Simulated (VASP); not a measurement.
# BaAlSi (Amm2) in VASP: further runs

BaAlSi is run at these levels: r2SCAN, PBEsol; tasks: electric field gradients.

Everything below comes from runs of VASP 6.6.1. Logs are shortened: lines on timing, memory, paths and dates and some standing lists are left out, and cuts for length are marked.

### Step 1. The cell of the first run

Symmetry: Amm2, No. 38, orthorhombic system. Conventional cell: a = 5.226 Å, b = 4.308 Å, c = 7.461 Å, α = 90.00°, β = 90.00°, γ = 90.00°. Ba (site symmetry mm2) has 6 Al at 3.50 to 3.87 Å and 6 Si at 3.50 to 3.87 Å and 6 Ba at 4.31 Å within 4.6 Å. Within 2.3 Å of Al (site symmetry mm2) lie 1 Si at 1.74 Å. Si (site symmetry mm2) has 1 Al at 1.74 Å within 2.3 Å.

### Step 2. Electric field gradients, r2SCAN (shortest bond scaled by 0.7)

Input file POSCAR:

```
BaAlSi
1.0
    4.3076144190      0.0000000000      0.0000000000
   -2.1538072095      3.7305035166      0.0000000000
    0.0000000000      0.0000000000      5.2258549700
Ba Al Si
1 1 1
Direct
    0.0000000000      0.0000000000      0.0000000000
    0.6166666667      0.2333333333      0.5000000000
    0.3833333333      0.7666666667      0.5000000000
```

Input file INCAR.step1:

```
SYSTEM = BaAlSi
  PREC = Accurate
  ENCUT = 520
  ISMEAR = -1
  SIGMA = 0.05
  LREAL = .FALSE.
  LASPH = .TRUE.
  NELM = 60
  NBANDS = 16
  GGA = PE
  ALGO = Normal
  EDIFF = 1E-4
  LWAVE = .TRUE.
  LCHARG = .FALSE.
```

Input file INCAR.step2:

```
SYSTEM = BaAlSi
  PREC = Accurate
  ENCUT = 520
  EDIFF = 1E-8
  ISMEAR = -1
  SIGMA = 0.05
  LREAL = .FALSE.
  LASPH = .TRUE.
  NELM = 60
  ALGO = Normal
  ISIF = 2
  LWAVE = .FALSE.
  LCHARG = .FALSE.
  METAGGA = R2SCAN
  LMIXTAU = .TRUE.
  LEFG = .TRUE.
  NBANDS = 16
  ISTART = 1
```

Input file KPOINTS:

```
Automatic mesh
0
G
  8 8 6
  0 0 0
```

Potentials or basis: VASP PAW PBE potentials, release 64 (Ba_sv, Al, Si).

Launch:

```bash
$ cat potpaw_PBE.64/Ba_sv/POTCAR potpaw_PBE.64/Al/POTCAR potpaw_PBE.64/Si/POTCAR > POTCAR
$ cp INCAR.step1 INCAR
$ mpirun -np 1 vasp_std > vasp.out
$ cp INCAR.step2 INCAR
$ mpirun -np 1 vasp_std > vasp.out
```

OUTCAR:

```text
SYSTEM = BaAlSi
   PREC = Accurate
   ENCUT = 520
   EDIFF = 1E-8
   ISMEAR = -1
   LREAL = .FALSE.
   LASPH = .TRUE.
   NELM = 60
   ISIF = 2
   METAGGA = R2SCAN
   ISTART = 1

 ion  position               nearest neighbor table
   1  0.000  0.000  0.000-   2 3.50   3 3.50   2 3.50   3 3.50   2 3.50   2 3.50   3 3.50   3 3.50
                             2 3.87   2 3.87   3 3.87   3 3.87
   2  0.617  0.233  0.500-   3 1.74   3 2.93   3 2.93   1 3.50   1 3.50   1 3.50   1 3.50   1 3.87
                             1 3.87
   3  0.383  0.767  0.500-   2 1.74   2 2.93   2 2.93   1 3.50   1 3.50   1 3.50   1 3.50   1 3.87
                             1 3.87

  LATTYP: Found a hexagonal cell.
 ALAT       =     4.3076144190
 C/A-ratio  =     1.2131668394

  Lattice vectors:

 A1 = (   4.3076144190,   0.0000000000,   0.0000000000)
 A2 = (  -2.1538072095,   3.7305035166,   0.0000000000)
 A3 = (   0.0000000000,   0.0000000000,   5.2258549700)

Analysis of symmetry for initial positions (statically):
=====================================================================
 Subroutine PRICEL returns:
 Original cell was already a primitive cell.

 Routine SETGRP: Setting up the symmetry group for a
 hexagonal supercell.

 Subroutine GETGRP returns: Found  4 space group operations
 (whereof  4 operations were pure point group operations)
 out of a pool of 24 trial point group operations.

The static configuration has the point symmetry C_2v.

Analysis of symmetry for dynamics (positions and initial velocities):
=====================================================================
 Subroutine PRICEL returns:
 Original cell was already a primitive cell.

 Routine SETGRP: Setting up the symmetry group for a
 hexagonal supercell.

 Subroutine GETGRP returns: Found  4 space group operations
 (whereof  4 operations were pure point group operations)
 out of a pool of 24 trial point group operations.

The dynamic configuration has the point symmetry C_2v.

 Subroutine INISYM returns: Found  4 space group operations
 (whereof  4 operations are pure point group operations),
 and found     1 'primitive' translations

----------------------------------------------------------------------------------------

                                     Primitive cell

  volume of cell :      83.9772

  direct lattice vectors                    reciprocal lattice vectors
     4.307614419  0.000000000  0.000000000     0.232147055  0.134030165  0.000000000
    -2.153807210  3.730503517  0.000000000     0.000000000  0.268060329  0.000000000
     0.000000000  0.000000000  5.225854970     0.000000000  0.000000000  0.191356248

  length of vectors
     4.307614419  4.307614419  5.225854970     0.268060329  0.268060329  0.191356248

  position of ions in fractional coordinates (direct lattice)
     0.000000000  0.000000000  0.000000000
     0.616666667  0.233333333  0.500000000
     0.383333333  0.766666667  0.500000000

  ion indices of the primitive-cell ions
   primitive index   ion index
                 1           1
                 2           2
                 3           3

----------------------------------------------------------------------------------------

 KPOINTS: Automatic mesh

Automatic generation of k-mesh.
 Grid dimensions read from file:
 generate k-points for:    8    8    6

 Generating k-lattice:

  Cartesian coordinates                     Fractional coordinates (reciprocal lattice)
     0.029018382  0.016753771  0.000000000     0.125000000  0.000000000  0.000000000
     0.000000000  0.033507541  0.000000000     0.000000000  0.125000000  0.000000000
     0.000000000  0.000000000  0.031892708     0.000000000  0.000000000  0.166666667

  Length of vectors
     0.033507541  0.033507541  0.031892708

  Shift w.r.t. Gamma in fractional coordinates (k-lattice)
     0.000000000  0.000000000  0.000000000

[... 35 lines left out ...]
   dimension x,y,z NGX =    32 NGY =   32 NGZ =   40
   dimension x,y,z NGXF=    64 NGYF=   64 NGZF=   80
   ions per type =               1   1   1
   NGX,Y,Z   is equivalent  to a cutoff of  12.35, 12.35, 12.72 a.u.
   NGXF,Y,Z  is equivalent  to a cutoff of  24.70, 24.70, 25.45 a.u.
 SYSTEM =  BaAlSi
   PREC   = accura    normal or accurate (medium, high low for compatibility)
   ISTART =      1    job   : 0-new  1-cont  2-samecut
   ICHARG =      0    charge: 1-file 2-atom 10-const
   ISPIN  =      1    spin polarized calculation?
   LNONCOLLINEAR =      F non collinear calculations
   LSORBIT =      F    spin-orbit coupling
   LASPH  =      T    aspherical Exc in radial PAW
   ENCUT  =  520.0 eV  38.22 Ry    6.18 a.u.   8.01  8.01  9.72*2*pi/ulx,y,z
   NELM   =     60;   NELMIN=  2; NELMDL=  0     # of ELM steps
   EDIFF  = 0.1E-07   stopping-criterion for ELM
   LREAL  =      F    real-space projection
   EDIFFG = 0.1E-06   stopping-criterion for IOM
   NSW    =      0    number of steps for IOM
   IBRION =     -1    ionic relax: 0-MD 1-quasi-New 2-CG
   NFREE  =      0    steps in history (QN), initial steepest desc. (CG)
   ISIF   =      2    stress and relaxation
   ISYM   =      2    0-nonsym 1-usesym 2-fastsym
   POTIM  = 0.5000    time-step for ionic-motion
   TEBEG  =    0.0;   TEEND  =   0.0 temperature during run
   PSTRESS=    0.0 pullay stress
   NELECT =      17.0000    total number of electrons
   NUPDOWN=      -1.0000    fix difference up-down
   EMIN   =  10.00;   EMAX   =-10.00  energy-range for DOS
   EFERMI =   0.00;   METHOD = LEGACY
   ISMEAR =    -1;   SIGMA  =   0.05  broadening in eV -4-tet -1-fermi 0-gaus
   EFERMI_NEDOS =   21; number of points for ismear=-14 and -15
   IALGO  =     38    algorithm
   IMIX   =      4    mixing-type and parameters
     AMIX     =   0.40;   BMIX     =  1.00
     AMIX_MAG =   1.60;   BMIX_MAG =  1.00
  volume/ion in A,a.u.               =      27.99       188.90
  Fermi-wavevector in a.u.,A,eV,Ry     =   0.961252  1.816503 12.571857  0.924005
  Thomas-Fermi vector in A             =   2.090608
   LORBIT       =      0    0 simple, 1 ext, 2 COOP (PROOUT), +10 PAW based schemes
   METAGGA = R2SCAN    functional components
   LHFCALC =     F    Hartree Fock is set to
   AEXX    =    0.0000 exact exchange contribution
   IVDW    =     0    specifies the selected vdW correction
   LEPSILON=     F    determine dielectric tensor
   LRPA    =     F    only Hartree local field effects (RPA)
 non-spin polarized calculation
  energy-cutoff  :      520.00
  volume of cell :       83.98
 maximum number of plane-waves:      2280
   NGX = 17   NGY = 17   NGZ = 19

 number of electron      17.0000001 magnetization

 Free energy of the ion-electron system (eV)
  ---------------------------------------------------
  ext. energy  EPLUGINS =         0.00000000
  ---------------------------------------------------
  free energy    TOTEN  =       -38.46512356 eV

  energy without entropy =      -38.44451699  energy(sigma->0) =      -38.45482027

 E-fermi :   4.2708     XC(G=0):  -9.3867

 val. band max:        4.2515797867   @ k =   0.1250  -0.0000   0.1667
 cond. band min:       4.2794891649   @ k =   0.5000  -0.0000   0.3333
 fundamental gap:      0.0279093782
 Fermi energy:         4.2707863332

 k-point     1 :       0.0000    0.0000    0.0000
  band No.  band energies     occupation
      1     -24.7775      2.00000
      2      -9.6254      2.00000
      3      -9.4119      2.00000
      4      -9.4016      2.00000
      5      -5.7632      2.00000
      6       2.2061      2.00000
[... 433 lines left out ...]
      3      -9.4984      2.00000
      4      -9.4176      2.00000
      5      -5.4453      2.00000
      6       1.5156      2.00000
[... 8 lines left out ...]
     15       8.7639      0.00000
     16       8.9144      0.00000

 [... further k-points ...]

------------------------ aborting loop because EDIFF is reached ----------------------------------------

  FORCE on cell =-STRESS in cart. coord.  units (eV):
  Direction    XX          YY          ZZ          XY          YZ          ZX
  --------------------------------------------------------------------------------------
  -------------------------------------------------------------------------------------
  Total       -0.0377729     28.6418085     -0.8639245      0.0000000      0.0000000      0.0000000
  in kB       -0.7206582    546.4486924    -16.4825630      0.0000000      0.0000000      0.0000000
  external PRESSURE =     176.4151571 kB  Pullay stress =       0.0000000 kB

 VOLUME and BASIS-vectors are now :
 -----------------------------------------------------------------------------
  energy-cutoff  :      520.00
  volume of cell :       83.98
      direct lattice vectors                 reciprocal lattice vectors
     4.307614419  0.000000000  0.000000000     0.232147055  0.134030165  0.000000000
    -2.153807210  3.730503517  0.000000000     0.000000000  0.268060329  0.000000000
     0.000000000  0.000000000  5.225854970     0.000000000  0.000000000  0.191356248

 POSITION                                       TOTAL-FORCE (eV/Angst)
 -----------------------------------------------------------------------------------
      0.00000      0.00000      0.00000        -0.000000     -0.079361      0.000000
      2.15381      0.87045      2.61293        -0.000000     18.849182      0.000000
     -0.00000      2.86005      2.61293         0.000000    -18.769820      0.000000
 -----------------------------------------------------------------------------------
    total drift:                               -0.000002      0.000592     -0.000000

  FREE ENERGIE OF THE ION-ELECTRON SYSTEM (eV)
  ---------------------------------------------------
  free  energy   TOTEN  =       -38.4651235635 eV

  energy  without entropy=      -38.4445169854  energy(sigma->0) =      -38.45482027

 Electric field gradients (V/A^2)
---------------------------------------------------------------------
 ion       V_xx      V_yy      V_zz      V_xy      V_xz      V_yz
---------------------------------------------------------------------
   1     -16.426    99.343   -82.917     0.000     0.000    -0.000
   2      34.443   -50.170    15.727    -0.000     0.000     0.000
   3      12.547   -31.257    18.711     0.000    -0.000     0.000
---------------------------------------------------------------------

 Electric field gradients after diagonalization (V/A^2)
 (convention: |V_zz| > |V_xx| > |V_yy|)
----------------------------------------------------------------------
 ion       V_xx      V_yy      V_zz     asymmetry (V_yy - V_xx)/ V_zz
----------------------------------------------------------------------
   1     -82.917   -16.426    99.343       0.669
   2      34.443    15.727   -50.170       0.373
   3      18.711    12.547   -31.257       0.197
----------------------------------------------------------------------

           NMR quadrupolar parameters

 Cq : quadrupolar parameter    Cq=e*Q*V_zz/h
 eta: asymmetry parameters     (V_yy - V_xx)/ V_zz
 Q  : nuclear electric quadrupole moment in mb (millibarn)
----------------------------------------------------------------------
 ion       Cq(MHz)       eta       Q (mb)
----------------------------------------------------------------------
   1       0.240       0.669       1.000
   2      -0.121       0.373       1.000
   3      -0.076       0.197       1.000
----------------------------------------------------------------------
```

Run time: 16 min. Hardware: 1 thread of Oxide Virtual Turin-like, shared host; peak memory 0.26 GiB.

Results:

```
Free energy                             : -38.4651 eV
Pressure                                : 17.6 GPa
Largest force                           : 18.849 eV/Å
Band gap on the k mesh                  : zero (an odd number of electrons rules out a gap without spin polarisation)
Largest electric field gradient by atom : Ba +99.3; Al -50.2; Si -31.3 V/Å²
```

Forces on the atoms (eV/Å):
```
Ba    0.000  -0.079   0.000
Al    0.000  18.849   0.000
Si    0.000 -18.770   0.000
```

Electric field gradients, principal values (V/Å²):
```
atom    least   middle  greatest (by size)
1 Ba  -16.426  -82.917              99.343
2 Al   15.727   34.443             -50.170
3 Si   12.547   18.711             -31.257
```

Caveat: the cell differs from its parent crystal (shortest bond scaled by 0.7); the cell stands under pressure; without QUAD_EFG the Cq values of the log hold for a quadrupole moment of 1 mb, not for the nuclei; the PAW data sets were made with another functional, which shifts forces and pressure a little; spin-orbit coupling is left out, which moves the levels of the heavy elements.

### Step 3. Electric field gradients, r2SCAN (shortest bond scaled by 0.7)

POSCAR is that of step 2.

Input file INCAR.step1:

```
ALGO = Normal ; EDIFF = 1E-4
ENCUT = 520 ; GGA = PE
ISMEAR = -1 ; LASPH = T
LCHARG = F ; LREAL = F
LWAVE = T ; NBANDS = 16
NELM = 100 ; PREC = Accurate
SIGMA = 0.05
```

Input file INCAR.step2:

```
ALGO = Normal ; EDIFF = 1E-8
ENCUT = 520 ; ISIF = 2
ISMEAR = -1 ; ISTART = 1
LASPH = T ; LCHARG = F
LEFG = T ; LMIXTAU = T
LREAL = F ; LWAVE = F
METAGGA = R2SCAN ; NBANDS = 16
NELM = 100 ; PREC = Accurate
SIGMA = 0.05
```

Input file KPOINTS:

```
k-points
0
Gamma
  8 8 6
```

Potentials or basis: VASP PAW PBE potentials, release 64 (Ba_sv, Al, Si).

Launch:

```bash
$ cat potpaw_PBE.64/Ba_sv/POTCAR potpaw_PBE.64/Al/POTCAR potpaw_PBE.64/Si/POTCAR > POTCAR
$ cp INCAR.step1 INCAR
$ mpirun -np 1 vasp_std > vasp.out
$ cp INCAR.step2 INCAR
$ mpirun -np 1 vasp_std > vasp.out
```

OUTCAR:

```text
EDIFF = 1E-8
   ENCUT = 520
   ISIF = 2
   ISMEAR = -1
   ISTART = 1
   LASPH = T
   LREAL = F
   METAGGA = R2SCAN
   NELM = 100
   PREC = Accurate

 ion  position               nearest neighbor table
   1  0.000  0.000  0.000-   2 3.50   3 3.50   2 3.50   3 3.50   2 3.50   2 3.50   3 3.50   3 3.50
                             2 3.87   2 3.87   3 3.87   3 3.87
   2  0.617  0.233  0.500-   3 1.74   3 2.93   3 2.93   1 3.50   1 3.50   1 3.50   1 3.50   1 3.87
                             1 3.87
   3  0.383  0.767  0.500-   2 1.74   2 2.93   2 2.93   1 3.50   1 3.50   1 3.50   1 3.50   1 3.87
                             1 3.87

  LATTYP: Found a hexagonal cell.
 ALAT       =     4.3076144190
 C/A-ratio  =     1.2131668394

  Lattice vectors:

 A1 = (   4.3076144190,   0.0000000000,   0.0000000000)
 A2 = (  -2.1538072095,   3.7305035166,   0.0000000000)
 A3 = (   0.0000000000,   0.0000000000,   5.2258549700)

Analysis of symmetry for initial positions (statically):
=====================================================================
 Subroutine PRICEL returns:
 Original cell was already a primitive cell.

 Routine SETGRP: Setting up the symmetry group for a
 hexagonal supercell.

 Subroutine GETGRP returns: Found  4 space group operations
 (whereof  4 operations were pure point group operations)
 out of a pool of 24 trial point group operations.

The static configuration has the point symmetry C_2v.

Analysis of symmetry for dynamics (positions and initial velocities):
=====================================================================
[... 609 lines left out ...]
      5      -5.4453      2.00000
      6       1.5156      2.00000
[... 8 lines left out ...]
     15       8.7639      0.00000
     16       8.9144      0.00000

 [... further k-points ...]

------------------------ aborting loop because EDIFF is reached ----------------------------------------

  FORCE on cell =-STRESS in cart. coord.  units (eV):
  Direction    XX          YY          ZZ          XY          YZ          ZX
  --------------------------------------------------------------------------------------
  -------------------------------------------------------------------------------------
  Total       -0.0377729     28.6418085     -0.8639245      0.0000000      0.0000000      0.0000000
  in kB       -0.7206582    546.4486924    -16.4825630      0.0000000      0.0000000      0.0000000
  external PRESSURE =     176.4151571 kB  Pullay stress =       0.0000000 kB

 VOLUME and BASIS-vectors are now :
 -----------------------------------------------------------------------------
  energy-cutoff  :      520.00
  volume of cell :       83.98
      direct lattice vectors                 reciprocal lattice vectors
     4.307614419  0.000000000  0.000000000     0.232147055  0.134030165  0.000000000
    -2.153807210  3.730503517  0.000000000     0.000000000  0.268060329  0.000000000
     0.000000000  0.000000000  5.225854970     0.000000000  0.000000000  0.191356248

 POSITION                                       TOTAL-FORCE (eV/Angst)
 -----------------------------------------------------------------------------------
      0.00000      0.00000      0.00000        -0.000000     -0.079361      0.000000
      2.15381      0.87045      2.61293        -0.000000     18.849182      0.000000
     -0.00000      2.86005      2.61293         0.000000    -18.769820      0.000000
 -----------------------------------------------------------------------------------
    total drift:                               -0.000002      0.000592     -0.000000

  FREE ENERGIE OF THE ION-ELECTRON SYSTEM (eV)
  ---------------------------------------------------
  free  energy   TOTEN  =       -38.4651235635 eV

  energy  without entropy=      -38.4445169854  energy(sigma->0) =      -38.45482027

 Electric field gradients (V/A^2)
---------------------------------------------------------------------
 ion       V_xx      V_yy      V_zz      V_xy      V_xz      V_yz
---------------------------------------------------------------------
   1     -16.426    99.343   -82.917     0.000     0.000    -0.000
   2      34.443   -50.170    15.727    -0.000     0.000     0.000
   3      12.547   -31.257    18.711     0.000    -0.000     0.000
---------------------------------------------------------------------

 Electric field gradients after diagonalization (V/A^2)
 (convention: |V_zz| > |V_xx| > |V_yy|)
----------------------------------------------------------------------
 ion       V_xx      V_yy      V_zz     asymmetry (V_yy - V_xx)/ V_zz
----------------------------------------------------------------------
   1     -82.917   -16.426    99.343       0.669
   2      34.443    15.727   -50.170       0.373
   3      18.711    12.547   -31.257       0.197
----------------------------------------------------------------------

           NMR quadrupolar parameters

 Cq : quadrupolar parameter    Cq=e*Q*V_zz/h
 eta: asymmetry parameters     (V_yy - V_xx)/ V_zz
 Q  : nuclear electric quadrupole moment in mb (millibarn)
----------------------------------------------------------------------
 ion       Cq(MHz)       eta       Q (mb)
----------------------------------------------------------------------
   1       0.240       0.669       1.000
   2      -0.121       0.373       1.000
   3      -0.076       0.197       1.000
----------------------------------------------------------------------
```

It took 16 min on 1 thread of Oxide Virtual Turin-like, shared host; peak memory 0.26 GiB.

What came out:

| Item | Value |
| --- | --- |
| Free energy | -38.4651 eV |
| Pressure | 17.6 GPa |
| Largest force | 18.849 eV/Å |
| Band gap on the k mesh | zero (an odd number of electrons rules out a gap without spin polarisation) |
| Largest electric field gradient by atom | Ba +99.3; Al -50.2; Si -31.3 V/Å² |

Forces in eV/Å, atoms in the order of the input:
```
Ba    0.000  -0.079   0.000
Al    0.000  18.849   0.000
Si    0.000 -18.770   0.000
```

Electric field gradients, principal values (V/Å²):
| atom | least | middle | greatest (by size) |
| --- | --- | --- | --- |
| 1 Ba | -16.426 | -82.917 | 99.343 |
| 2 Al | 15.727 | 34.443 | -50.170 |
| 3 Si | 12.547 | 18.711 | -31.257 |

Caveat: the cell differs from its parent crystal (shortest bond scaled by 0.7); the cell stands under pressure; without QUAD_EFG the Cq values of the log hold for a quadrupole moment of 1 mb, not for the nuclei; the PAW data sets were made with another functional, which shifts forces and pressure a little; spin-orbit coupling is left out, which moves the levels of the heavy elements.

[end of part 1 of 2]
